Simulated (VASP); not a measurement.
# NaLiICl (P4/mmm) in VASP: notebook, part 2 of 2

VASP 6.6.1. Earlier steps stand in the parts before.

## (3) Single point, PBEsol (strain +0.000 along x and y, +0.040 along z)

Contents of INCAR:

```
ALGO     = Normal         # electronic algorithm
EDIFF    = 1E-6           # SCF threshold, eV
ENCUT    = 520            # plane-wave cutoff, eV
GGA      = PS             # functional
ISIF     = 2              # what is computed and relaxed
ISMEAR   = 0              # smearing method
LASPH    = True           # aspherical terms in the spheres
LCHARG   = True           # write CHGCAR
LELF     = True           # ELF
LREAL    = False          # projectors in reciprocal space
LVHAR    = True         
LWAVE    = False          # write WAVECAR
NBANDS   = 20             # bands
NELM     = 60             # most SCF steps
PREC     = Accurate       # precision mode
SIGMA    = 0.05           # smearing width, eV
```

Contents of KPOINTS:

```
k-points
0
Gamma
  6 6 4
```

Contents of POSCAR:

```
NaLiICl
1.0
    4.0916360000      0.0000000000      0.0000000000
    0.0000000000      4.0916360000      0.0000000000
    0.0000000000      0.0000000000      6.4639577600
Na Li I Cl
1 1 1 1
Direct
    0.5000000000      0.5000000000      0.5000000000
    0.0000000000      0.0000000000      0.0000000000
    0.5000000000      0.5000000000      0.0000000000
    0.0000000000      0.0000000000      0.5000000000
```

Potentials or basis: VASP PAW PBE potentials, release 64 (Na_pv, Li_sv, I, Cl).

The run is started by

```
> cat potpaw_PBE.64/Na_pv/POTCAR potpaw_PBE.64/Li_sv/POTCAR potpaw_PBE.64/I/POTCAR potpaw_PBE.64/Cl/POTCAR > POTCAR
> mpirun -np 1 vasp_std > vasp.out
```

OUTCAR:

```text
EDIFF = 1E-6
   ENCUT = 520
   GGA = PS
   ISIF = 2
   ISMEAR = 0
   LASPH = True
   LREAL = False
   NELM = 60
   PREC = Accurate

 ion  position               nearest neighbor table
   1  0.500  0.500  0.500-
   2  0.000  0.000  0.000-   3 2.89   3 2.89   3 2.89   3 2.89
   3  0.500  0.500  0.000-   2 2.89   2 2.89   2 2.89   2 2.89
   4  0.000  0.000  0.500-

  LATTYP: Found a simple tetragonal cell.
 ALAT       =     4.0916360000
 C/A-ratio  =     1.5797978510

  Lattice vectors:

 A1 = (   4.0916360000,   0.0000000000,   0.0000000000)
 A2 = (   0.0000000000,   4.0916360000,   0.0000000000)
 A3 = (   0.0000000000,   0.0000000000,   6.4639577600)

Analysis of symmetry for initial positions (statically):
=====================================================================
 Subroutine PRICEL returns:
 Original cell was already a primitive cell.

 Routine SETGRP: Setting up the symmetry group for a
[... 167 lines left out ...]
  ---------------------------------------------------
  free energy    TOTEN  =       -12.90472988 eV

  energy without entropy =      -12.90472988  energy(sigma->0) =      -12.90472988

 E-fermi :   0.8412     XC(G=0):  -7.9309

 val. band max:        0.4805290473   @ k =   0.5000   0.0000   0.5000
 cond. band min:       4.3757830908   @ k =   0.0000   0.0000   0.0000
 fundamental gap:      3.8952540435
 Fermi energy:         0.8412387218

 k-point     1 :       0.0000    0.0000    0.0000
  band No.  band energies     occupation
      1     -44.1158      2.00000
      2     -21.3113      2.00000
      3     -21.2659      2.00000
      4     -21.2659      2.00000
      5     -12.4639      2.00000
      6     -10.8290      2.00000
[... 541 lines left out ...]
     19       9.9319      0.00000
     20      10.0389      0.00000

 [... further k-points ...]

------------------------ aborting loop because EDIFF is reached ----------------------------------------

  FORCE on cell =-STRESS in cart. coord.  units (eV):
  Direction    XX          YY          ZZ          XY          YZ          ZX
  --------------------------------------------------------------------------------------
  -------------------------------------------------------------------------------------
  Total       -0.8951567     -0.8951567     -1.2048570      0.0000000      0.0000000      0.0000000
  in kB      -13.2530909    -13.2530909    -17.8383059      0.0000000      0.0000000      0.0000000
  external PRESSURE =     -14.7814959 kB  Pullay stress =       0.0000000 kB

 VOLUME and BASIS-vectors are now :
 -----------------------------------------------------------------------------
  energy-cutoff  :      520.00
  volume of cell :      108.22
      direct lattice vectors                 reciprocal lattice vectors
     4.091636000  0.000000000  0.000000000     0.244401017  0.000000000  0.000000000
     0.000000000  4.091636000  0.000000000     0.000000000  0.244401017  0.000000000
     0.000000000  0.000000000  6.463957760     0.000000000  0.000000000  0.154703981

 POSITION                                       TOTAL-FORCE (eV/Angst)
 -----------------------------------------------------------------------------------
      2.04582      2.04582      3.23198         0.000000      0.000000      0.000000
      0.00000      0.00000      0.00000         0.000000      0.000000      0.000000
      2.04582      2.04582      0.00000         0.000000      0.000000      0.000000
      0.00000      0.00000      3.23198         0.000000      0.000000      0.000000
 -----------------------------------------------------------------------------------
    total drift:                                0.000000      0.000000      0.000000

  FREE ENERGIE OF THE ION-ELECTRON SYSTEM (eV)
  ---------------------------------------------------
  free  energy   TOTEN  =       -12.9047298790 eV

  energy  without entropy=      -12.9047298790  energy(sigma->0) =      -12.90472988
```

OSZICAR:

```text
N       E                     dE             d eps       ncg     rms          rms(c)
DAV:   1     0.168377414257E+03    0.16838E+03   -0.10132E+04  1200   0.111E+03
DAV:   2     0.363556652839E+01   -0.16474E+03   -0.15646E+03  1424   0.251E+02
DAV:   3    -0.123322467842E+02   -0.15968E+02   -0.15878E+02  1476   0.820E+01
DAV:   4    -0.131535153130E+02   -0.82127E+00   -0.81901E+00  2180   0.169E+01
DAV:   5    -0.131604327023E+02   -0.69174E-02   -0.69148E-02  1460   0.154E+00    0.280E+00
DAV:   6    -0.129172260206E+02    0.24321E+00   -0.38470E-01  1536   0.348E+00    0.190E+00
DAV:   7    -0.128999190076E+02    0.17307E-01   -0.16688E-01  1604   0.205E+00    0.115E+00
DAV:   8    -0.129050545909E+02   -0.51356E-02   -0.24775E-02  1720   0.884E-01    0.246E-01
DAV:   9    -0.129044422976E+02    0.61229E-03   -0.38913E-03  1652   0.344E-01    0.874E-02
DAV:  10    -0.129047191052E+02   -0.27681E-03   -0.68078E-04  1388   0.148E-01    0.233E-02
DAV:  11    -0.129047291380E+02   -0.10033E-04   -0.32644E-05  1756   0.340E-02    0.111E-02
DAV:  12    -0.129047301599E+02   -0.10218E-05   -0.27673E-06  1384   0.137E-02    0.718E-03
DAV:  13    -0.129047298790E+02    0.28084E-06   -0.98030E-07  1004   0.624E-03
   1 F= -.12904730E+02 E0= -.12904730E+02  d E =-.281672E-25
```

Run time: 51 s. Hardware: 1 thread of Intel Xeon Platinum 8175M at 2.50GHz (Skylake/Cascade Lake), shared host; peak memory 0.23 GiB.

What came out:

```
Free energy            : -12.9047 eV
Band gap on the k mesh : 3.90 eV (least direct gap 4.23 eV)
```

Levels at points of the mesh, in eV from the valence-band top:
| k point | band 9 | band 10 | band 11 | band 12 | band 13 | band 14 | band 15 | band 16 |
| --- | --- | --- | --- | --- | --- | --- | --- | --- |
| (0.00, 0.00, 0.00) | -1.03 | -0.34 | -0.33 | -0.33 | 3.90 | 5.36 | 6.27 | 8.57 |
| (0.50, 0.00, 0.00) | -1.35 | -1.10 | -0.87 | 0.00 | 5.74 | 6.12 | 6.97 | 7.04 |
| (0.50, 0.50, 0.00) | -1.45 | -1.45 | -1.13 | -0.71 | 4.59 | 5.96 | 6.16 | 6.16 |
| (0.00, 0.00, 0.50) | -0.93 | -0.93 | -0.47 | -0.47 | 5.38 | 5.87 | 6.55 | 7.49 |
| (0.50, 0.00, 0.50) | -0.87 | -0.84 | -0.61 | 0.00 | 4.63 | 5.40 | 6.81 | 7.23 |
| (0.50, 0.50, 0.50) | -1.74 | -1.74 | -1.15 | -0.84 | 5.27 | 7.02 | 7.17 | 7.17 |

Caveat: the cell differs from its parent crystal (strain +0.000 along x and y, +0.040 along z); the cutoff is under 1.25 times the usual one of these potentials, so pressure, stress and relaxed cells hold a basis-set (Pulay) error; the PAW data sets were made with another functional, which shifts forces and pressure a little; spin-orbit coupling is left out, which moves the levels of the heavy elements. A k mesh can miss the band edges.
